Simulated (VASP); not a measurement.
# TaRu (Cmmm) in VASP: notebook

TaRu is run at these levels: PBEsol; tasks: single point.

Program: VASP 6.6.1. These are calculated values, not measurements. Logs are shortened: lines on timing, memory, paths and dates and some standing lists are left out, and cuts for length are marked.

**1. The cell of the first run**

Symmetry: Cmmm, No. 65, orthorhombic system. The conventional cell has a = 3.573 Å, b = 5.058 Å, c = 3.829 Å, α = 90.00°, β = 90.00°, γ = 90.00°. Ta (site symmetry mmm) has 8 Ru at 2.62 to 3.17 Å and 6 Ta at 3.10 to 3.57 Å within 3.6 Å. Within 3.6 Å of Ru (site symmetry mmm) lie 8 Ta at 2.62 to 3.17 Å and 6 Ru at 3.10 to 3.57 Å.

**2. Single point, PBEsol (strain +0.080 along x and y, -0.080 along z)**

Contents of INCAR:

```
PREC     = Accurate       # precision mode
ENCUT    = 520            # plane-wave cutoff, eV
EDIFF    = 1E-6           # SCF threshold, eV
ISMEAR   = 0              # smearing method
SIGMA    = 0.15           # smearing width, eV
LREAL    = F              # projectors in reciprocal space
LASPH    = T              # aspherical terms in the spheres
NELM     = 100            # most SCF steps
ALGO     = Fast           # electronic algorithm
ISIF     = 2              # what is computed and relaxed
LWAVE    = F              # write WAVECAR
LCHARG   = T              # write CHGCAR
GGA      = PS             # functional
LELF     = T              # ELF
LVHAR    = T            
NBANDS   = 20             # bands
```

Contents of KPOINTS:

```
regular mesh
0
Gamma
  18 18 12
```

Contents of POSCAR:

```
TaRu
1.0
    1.7864517600     -2.5289420400      0.0000000000
    1.7864517600      2.5289420400      0.0000000000
    0.0000000000      0.0000000000      3.8294291600
Ta Ru
1 1
Direct
    0.5000000000      0.5000000000      0.5000000000
    0.0000000000      0.0000000000      0.0000000000
```

Potentials or basis: VASP PAW PBE potentials, release 64 (Ta_pv, Ru_pv).

Run with:

```console
$ cat potpaw_PBE.64/Ta_pv/POTCAR potpaw_PBE.64/Ru_pv/POTCAR > POTCAR
$ mpirun -np 1 vasp_std > vasp.out
```

OUTCAR:

```text
PREC = Accurate
   ENCUT = 520
   EDIFF = 1E-6
   ISMEAR = 0
   LREAL = F
   LASPH = T
   NELM = 100
   ISIF = 2
   GGA = PS

 ion  position               nearest neighbor table
   1  0.500  0.500  0.500-   2 2.62   2 2.62   2 2.62   2 2.62   2 3.17   2 3.17   2 3.17   2 3.17

   2  0.000  0.000  0.000-   1 2.62   1 2.62   1 2.62   1 2.62   1 3.17   1 3.17   1 3.17   1 3.17

  LATTYP: Found a base centered orthorhombic cell.
 ALAT       =     3.5729035200
 B/A-ratio  =     1.4156229105
 C/A-ratio  =     1.0717975279

  Lattice vectors:

 A1 = (   1.7864517600,  -2.5289420400,   0.0000000000)
 A2 = (   1.7864517600,   2.5289420400,   0.0000000000)
 A3 = (   0.0000000000,   0.0000000000,   3.8294291600)

Analysis of symmetry for initial positions (statically):
=====================================================================
 Subroutine PRICEL returns:
 Original cell was already a primitive cell.

 Routine SETGRP: Setting up the symmetry group for a
 base centered orthorhombic supercell.

 Subroutine GETGRP returns: Found  8 space group operations
 (whereof  8 operations were pure point group operations)
 out of a pool of  8 trial point group operations.

The static configuration has the point symmetry D_2h.

Analysis of symmetry for dynamics (positions and initial velocities):
=====================================================================
 Subroutine PRICEL returns:
 Original cell was already a primitive cell.

 Routine SETGRP: Setting up the symmetry group for a
 base centered orthorhombic supercell.

 Subroutine GETGRP returns: Found  8 space group operations
 (whereof  8 operations were pure point group operations)
 out of a pool of  8 trial point group operations.

The dynamic configuration has the point symmetry D_2h.

 Subroutine INISYM returns: Found  8 space group operations
 (whereof  8 operations are pure point group operations),
 and found     1 'primitive' translations

----------------------------------------------------------------------------------------

                                     Primitive cell

  volume of cell :      34.6014

  direct lattice vectors                    reciprocal lattice vectors
     1.786451760 -2.528942040  0.000000000     0.279884412 -0.197711135  0.000000000
     1.786451760  2.528942040  0.000000000     0.279884412  0.197711135  0.000000000
     0.000000000  0.000000000  3.829429160     0.000000000  0.000000000  0.261135527

  length of vectors
     3.096281275  3.096281275  3.829429160     0.342673280  0.342673280  0.261135527

  position of ions in fractional coordinates (direct lattice)
     0.500000000  0.500000000  0.500000000
     0.000000000  0.000000000  0.000000000

  ion indices of the primitive-cell ions
   primitive index   ion index
                 1           1
                 2           2

----------------------------------------------------------------------------------------

 KPOINTS: regular mesh

Automatic generation of k-mesh.
 Grid dimensions read from file:
 generate k-points for:   18   18   12

 Generating k-lattice:

  Cartesian coordinates                     Fractional coordinates (reciprocal lattice)
     0.015549134 -0.010983952  0.000000000     0.055555556 -0.000000000  0.000000000
     0.015549134  0.010983952  0.000000000    -0.000000000  0.055555556  0.000000000
     0.000000000  0.000000000  0.021761294     0.000000000  0.000000000  0.083333333

  Length of vectors
     0.019037404  0.019037404  0.021761294

  Shift w.r.t. Gamma in fractional coordinates (k-lattice)
     0.000000000  0.000000000  0.000000000

 Subroutine IBZKPT returns following result:
 ===========================================

 Found    637 irreducible k-points:

 Following reciprocal coordinates:
            Coordinates               Weight
  0.000000  0.000000  0.000000      1.000000
  0.055556 -0.000000  0.000000      4.000000
  0.111111 -0.000000  0.000000      4.000000
  0.166667  0.000000  0.000000      4.000000
  0.222222 -0.000000  0.000000      4.000000
  0.277778 -0.000000  0.000000      4.000000
[... 16 lines left out ...]
 -0.277778  0.055556  0.000000      4.000000
 -0.222222  0.055556  0.000000      4.000000
 [... further k-points ...]
   k-points           NKPTS =    637   k-points in BZ     NKDIM =    637   number of bands    NBANDS=     20
   number of dos      NEDOS =    301   number of ions     NIONS =      2
   total plane-waves  NPLWV =  16128
   dimension x,y,z NGX =    24 NGY =   24 NGZ =   28
   dimension x,y,z NGXF=    48 NGYF=   48 NGZF=   56
   ions per type =               1   1
   NGX,Y,Z   is equivalent  to a cutoff of  12.89, 12.89, 12.16 a.u.
   NGXF,Y,Z  is equivalent  to a cutoff of  25.77, 25.77, 24.31 a.u.
 SYSTEM =  unknown system
   PREC   = accura    normal or accurate (medium, high low for compatibility)
   ISTART =      0    job   : 0-new  1-cont  2-samecut
   ICHARG =      2    charge: 1-file 2-atom 10-const
   ISPIN  =      1    spin polarized calculation?
   LNONCOLLINEAR =      F non collinear calculations
   LSORBIT =      F    spin-orbit coupling
   LASPH  =      T    aspherical Exc in radial PAW
   ENCUT  =  520.0 eV  38.22 Ry    6.18 a.u.   5.76  5.76  7.12*2*pi/ulx,y,z
   NELM   =    100;   NELMIN=  2; NELMDL= -5     # of ELM steps
   EDIFF  = 0.1E-05   stopping-criterion for ELM
   LREAL  =      F    real-space projection
   EDIFFG = 0.1E-04   stopping-criterion for IOM
   NSW    =      0    number of steps for IOM
   IBRION =     -1    ionic relax: 0-MD 1-quasi-New 2-CG
   NFREE  =      0    steps in history (QN), initial steepest desc. (CG)
   ISIF   =      2    stress and relaxation
   ISYM   =      2    0-nonsym 1-usesym 2-fastsym
   POTIM  = 0.5000    time-step for ionic-motion
   TEBEG  =    0.0;   TEEND  =   0.0 temperature during run
   PSTRESS=    0.0 pullay stress
   NELECT =      25.0000    total number of electrons
   NUPDOWN=      -1.0000    fix difference up-down
   EMIN   =  10.00;   EMAX   =-10.00  energy-range for DOS
   EFERMI =   0.00;   METHOD = LEGACY
   ISMEAR =     0;   SIGMA  =   0.15  broadening in eV -4-tet -1-fermi 0-gaus
   EFERMI_NEDOS =   21; number of points for ismear=-14 and -15
   IALGO  =     68    algorithm
   IMIX   =      4    mixing-type and parameters
     AMIX     =   0.40;   BMIX     =  1.00
     AMIX_MAG =   1.60;   BMIX_MAG =  1.00
  volume/ion in A,a.u.               =      17.30       116.75
  Fermi-wavevector in a.u.,A,eV,Ry     =   1.469006  2.776018 29.361063  2.157977
  Thomas-Fermi vector in A             =   2.584435
   LORBIT       =      0    0 simple, 1 ext, 2 COOP (PROOUT), +10 PAW based schemes
   GGA     = PS    functional components
   LHFCALC =     F    Hartree Fock is set to
   AEXX    =    0.0000 exact exchange contribution
   IVDW    =     0    specifies the selected vdW correction
   LEPSILON=     F    determine dielectric tensor
   LRPA    =     F    only Hartree local field effects (RPA)
 non-spin polarized calculation
 RMM-DIIS sequential band-by-band and
 Gauss-broadening in eV      SIGMA  =   0.15
  energy-cutoff  :      520.00
  volume of cell :       34.60
 maximum number of plane-waves:       950
   NGX = 11   NGY = 11   NGZ = 15

 number of electron      25.0000009 magnetization

 Free energy of the ion-electron system (eV)
  ---------------------------------------------------
  ext. energy  EPLUGINS =         0.00000000
  ---------------------------------------------------
  free energy    TOTEN  =       -22.60318608 eV

  energy without entropy =      -22.58148152  energy(sigma->0) =      -22.59233380

 E-fermi :   7.8472     XC(G=0): -12.8615

 val. band max:        7.8454519362   @ k =  -0.4444   0.0556   0.0000
 cond. band min:       7.8481935790   @ k =   0.2778   0.1111   0.1667
 fundamental gap:      0.0027416427
 Fermi energy:         7.8471891671

 k-point     1 :       0.0000    0.0000    0.0000
  band No.  band energies     occupation
      1     -34.8157      2.00000
      2     -34.6600      2.00000
      3     -34.6076      2.00000
      4     -26.9162      2.00000
      5     -26.7580      2.00000
      6     -26.7145      2.00000
[... 12 lines left out ...]
     19      17.4117      0.00000
     20      20.7681      0.00000

 k-point     2 :       0.0556   -0.0000    0.0000
  band No.  band energies     occupation
      1     -34.8146      2.00000
      2     -34.6615      2.00000
      3     -34.6100      2.00000
      4     -26.9169      2.00000
      5     -26.7657      2.00000
      6     -26.7207      2.00000
[... 12 lines left out ...]
     19      17.5333      0.00000
     20      20.2527      0.00000

 k-point     3 :       0.1111   -0.0000    0.0000
  band No.  band energies     occupation
      1     -34.8113      2.00000
      2     -34.6667      2.00000
      3     -34.6158      2.00000
      4     -26.9191      2.00000
      5     -26.7946      2.00000
      6     -26.7316      2.00000
[... 12 lines left out ...]
     19      17.7197      0.00000
     20      19.4890      0.00000

 k-point     4 :       0.1667    0.0000    0.0000
  band No.  band energies     occupation
      1     -34.8062      2.00000
      2     -34.6775      2.00000
      3     -34.6221      2.00000
      4     -26.9223      2.00000
      5     -26.8471      2.00000
      6     -26.7398      2.00000
[... 12 lines left out ...]
     19      17.2843      0.00000
     20      19.4026      0.00000

 k-point     5 :       0.2222   -0.0000    0.0000
  band No.  band energies     occupation
      1     -34.7999      2.00000
      2     -34.6940      2.00000
      3     -34.6264      2.00000
      4     -26.9263      2.00000
      5     -26.9140      2.00000
      6     -26.7464      2.00000
[... 12 lines left out ...]
     19      16.9012      0.00000
     20      19.8524      0.00000

 k-point     6 :       0.2778   -0.0000    0.0000
  band No.  band energies     occupation
      1     -34.7933      2.00000
      2     -34.7140      2.00000
      3     -34.6285      2.00000
      4     -26.9854      2.00000
      5     -26.9306      2.00000
      6     -26.7525      2.00000
[... 12 lines left out ...]
     19      17.9663      0.00000
     20      20.0352      0.00000

 k-point     7 :       0.3333    0.0000    0.0000
  band No.  band energies     occupation
      1     -34.7870      2.00000
      2     -34.7338      2.00000
      3     -34.6293      2.00000
      4     -27.0521      2.00000
      5     -26.9346      2.00000
      6     -26.7578      2.00000
[... 12 lines left out ...]
     19      19.0454      0.00000
     20      19.8300      0.00000
[... 277 lines left out ...]
 k-point    20 :      -0.4444    0.0556    0.0000
  band No.  band energies     occupation
      1     -34.7799      2.00000
      2     -34.7607      2.00000
      3     -34.6333      2.00000
      4     -27.1346      2.00000
      5     -26.9347      2.00000
      6     -26.7711      2.00000
[... 12 lines left out ...]
     19      19.5735      0.00000
     20      20.7673      0.00000

 k-point    21 :      -0.3889    0.0556    0.0000
  band No.  band energies     occupation
      1     -34.7842      2.00000
      2     -34.7495      2.00000
      3     -34.6332      2.00000
      4     -27.0967      2.00000
      5     -26.9302      2.00000
      6     -26.7658      2.00000
[... 12 lines left out ...]
     19      19.6600      0.00000
     20      19.9714      0.00000

 k-point    22 :      -0.3333    0.0556    0.0000
  band No.  band energies     occupation
      1     -34.7899      2.00000
      2     -34.7326      2.00000
      3     -34.6330      2.00000
      4     -27.0407      2.00000
      5     -26.9253      2.00000
      6     -26.7601      2.00000
[... 12 lines left out ...]
     19      18.8478      0.00000
     20      19.9950      0.00000

 k-point    23 :      -0.2778    0.0556    0.0000
  band No.  band energies     occupation
      1     -34.7964      2.00000
      2     -34.7126      2.00000
      3     -34.6323      2.00000
      4     -26.9729      2.00000
      5     -26.9208      2.00000
      6     -26.7546      2.00000
[... 12 lines left out ...]
     19      17.6788      0.00000
     20      20.3843      0.00000

 k-point    24 :      -0.2222    0.0556    0.0000
  band No.  band energies     occupation
      1     -34.8028      2.00000
      2     -34.6925      2.00000
      3     -34.6303      2.00000
      4     -26.9171      2.00000
      5     -26.9014      2.00000
      6     -26.7498      2.00000
[... 12 lines left out ...]
     19      16.9066      0.00000
     20      20.4926      0.00000

 [... further k-points ...]
[... 5 lines left out ...]
  --------------------------------------------------------------------------------------
  -------------------------------------------------------------------------------------
  Total       -2.2330559     -6.6639443     -2.4144588      0.0000000      0.0000000      0.0000000
  in kB     -103.3989113   -308.5657612   -111.7985500      0.0000000      0.0000000      0.0000000
  external PRESSURE =    -174.5877409 kB  Pullay stress =       0.0000000 kB

 VOLUME and BASIS-vectors are now :
 -----------------------------------------------------------------------------
  energy-cutoff  :      520.00
  volume of cell :       34.60
      direct lattice vectors                 reciprocal lattice vectors
     1.786451760 -2.528942040  0.000000000     0.279884412 -0.197711135  0.000000000
     1.786451760  2.528942040  0.000000000     0.279884412  0.197711135  0.000000000
     0.000000000  0.000000000  3.829429160     0.000000000  0.000000000  0.261135527

 POSITION                                       TOTAL-FORCE (eV/Angst)
 -----------------------------------------------------------------------------------
      1.78645      0.00000      1.91471         0.000000      0.000000      0.000000
      0.00000      0.00000      0.00000         0.000000      0.000000      0.000000
 -----------------------------------------------------------------------------------
    total drift:                                0.000000     -0.000000     -0.000000

  FREE ENERGIE OF THE ION-ELECTRON SYSTEM (eV)
  ---------------------------------------------------
  free  energy   TOTEN  =       -22.6031860782 eV

  energy  without entropy=      -22.5814815232  energy(sigma->0) =      -22.59233380
```

Wall time 10 min (1 thread of Intel Xeon 8259CL, shared host); peak memory 0.51 GiB.

Results:

| Property | Result |
| --- | --- |
| Free energy | -22.6032 eV |
| Pressure | -17.5 GPa |
| Band gap on the k mesh | zero (an odd number of electrons rules out a gap without spin polarisation) |

Stress tensor (GPa, compression positive):
```
-10.34   0.00   0.00
  0.00 -30.86   0.00
  0.00   0.00 -11.18
```

Caveat: the cell differs from its parent crystal (strain +0.080 along x and y, -0.080 along z); the stress differs along the axes, from -31 to -10 GPa; the PAW data sets were made with another functional, which shifts forces and pressure a little; spin-orbit coupling is left out, which moves the levels of the heavy elements.

**3. Single point, PBEsol (strain +0.000 along x and y, +0.080 along z)**

Contents of INCAR:

```
  PREC = Accurate
  ENCUT = 520
  EDIFF = 1E-6
  ISMEAR = 0
  SIGMA = 0.15
  LREAL = False
  LASPH = True
  NELM = 60
  ALGO = Fast
  ISIF = 2
  LWAVE = False
  LCHARG = False
  GGA = PS
  NBANDS = 20
```

KPOINTS is that of step 2.

Contents of POSCAR:

```
TaRu
1.0
    1.6541220000     -2.3416130000      0.0000000000
    1.6541220000      2.3416130000      0.0000000000
    0.0000000000      0.0000000000      4.4954168400
Ta Ru
1 1
Direct
    0.5000000000      0.5000000000      0.5000000000
    0.0000000000      0.0000000000      0.0000000000
```

Potentials or basis: VASP PAW PBE potentials, release 64 (Ta_pv, Ru_pv).

Run with:

```console
$ cat potpaw_PBE.64/Ta_pv/POTCAR potpaw_PBE.64/Ru_pv/POTCAR > POTCAR
$ mpirun -np 1 vasp_std > vasp.out
```

It took 12 min on 1 thread of Intel Xeon 8259CL, shared host; peak memory 0.52 GiB.

The run converged. Its results:

- Free energy: -22.5865 eV
- Pressure: -24.3 GPa
- Band gap on the k mesh: zero (an odd number of electrons rules out a gap without spin polarisation)

Stress tensor (GPa, compression positive):
```
-23.97   0.00   0.00
  0.00 -17.85   0.00
  0.00   0.00 -30.96
```

Levels at points of the mesh, in eV from the Fermi level:
```csv
k point,band 9,band 10,band 11,band 12,band 13,band 14,band 15,band 16
"(0.00, 0.00, 0.00)",-3.14,-1.84,-1.33,-0.56,-0.10,0.38,1.39,3.21
"(0.50, 0.00, 0.00)",-2.98,-2.34,-1.97,-1.27,-0.50,0.20,2.97,3.39
"(0.50, 0.50, 0.00)",-4.60,-3.27,0.80,1.24,1.27,2.34,3.64,4.15
"(0.00, 0.00, 0.50)",-2.76,-2.05,-1.16,-0.73,-0.53,-0.38,-0.18,2.62
"(0.50, 0.00, 0.50)",-3.16,-2.67,0.00,0.27,0.85,1.09,2.19,3.70
"(0.50, 0.50, 0.50)",-3.28,-2.56,-1.77,-1.02,0.45,1.29,1.49,6.09
```

Caveat: the cell differs from its parent crystal (strain +0.000 along x and y, +0.080 along z); the stress differs along the axes, from -31 to -18 GPa; the PAW data sets were made with another functional, which shifts forces and pressure a little; spin-orbit coupling is left out, which moves the levels of the heavy elements.

**4. Single point, PBEsol (strain +0.040 along x and y, +0.000 along z)**

Contents of INCAR:

```
PREC     = Accurate       # precision mode
ENCUT    = 520            # plane-wave cutoff, eV
EDIFF    = 1E-6           # SCF threshold, eV
ISMEAR   = 0              # smearing method
SIGMA    = 0.15           # smearing width, eV
LREAL    = False          # projectors in reciprocal space
LASPH    = True           # aspherical terms in the spheres
NELM     = 100            # most SCF steps
ALGO     = Fast           # electronic algorithm
ISIF     = 2              # what is computed and relaxed
LWAVE    = False          # write WAVECAR
LCHARG   = False          # write CHGCAR
GGA      = PS             # functional
NBANDS   = 20             # bands
```

Contents of KPOINTS:

```
Automatic mesh
0
Gamma
  18 18 12
```

Contents of POSCAR:

```
TaRu
1.0
    1.7202868800     -2.4352775200      0.0000000000
    1.7202868800      2.4352775200      0.0000000000
    0.0000000000      0.0000000000      4.1624230000
Ta Ru
1 1
Direct
    0.5000000000      0.5000000000      0.5000000000
    0.0000000000      0.0000000000      0.0000000000
```

Run with:

```console
$ cat potpaw_PBE.64/Ta_pv/POTCAR potpaw_PBE.64/Ru_pv/POTCAR > POTCAR
$ mpirun -np 1 vasp_std > vasp.out
```

Wall time 8.3 min (1 thread of Intel Xeon 8259CL, shared host); peak memory 0.52 GiB.

The run converged. Its results:

- Free energy: -22.6579 eV
- Pressure: -22.4 GPa
- Band gap on the k mesh: zero (an odd number of electrons rules out a gap without spin polarisation)

Stress tensor (GPa, compression positive):
```
-20.64   0.00   0.00
  0.00 -24.52   0.00
  0.00   0.00 -22.15
```

Levels at points of the mesh, in eV from the Fermi level:
| k point | band 11 | band 12 | band 13 | band 14 | band 15 | band 16 |
| --- | --- | --- | --- | --- | --- | --- |
| (0.00, 0.00, 0.00) | -1.53 | -0.39 | -0.07 | 1.12 | 2.64 | 3.22 |
| (0.50, 0.00, 0.00) | -1.51 | -1.38 | -0.75 | -0.10 | 2.49 | 2.84 |
| (0.50, 0.50, 0.00) | 0.20 | 0.81 | 1.83 | 2.92 | 3.64 | 5.03 |
| (0.00, 0.00, 0.50) | -1.16 | -1.03 | -0.69 | -0.57 | 0.38 | 1.95 |
| (0.50, 0.00, 0.50) | -0.39 | 0.64 | 0.81 | 0.90 | 1.96 | 3.16 |
| (0.50, 0.50, 0.50) | -1.92 | -0.97 | 0.05 | 0.87 | 1.70 | 5.47 |

Caveat: the cell differs from its parent crystal (strain +0.040 along x and y, +0.000 along z); the cell stands under tension; the PAW data sets were made with another functional, which shifts forces and pressure a little; spin-orbit coupling is left out, which moves the levels of the heavy elements.

(Continued in part 2 of 2.)
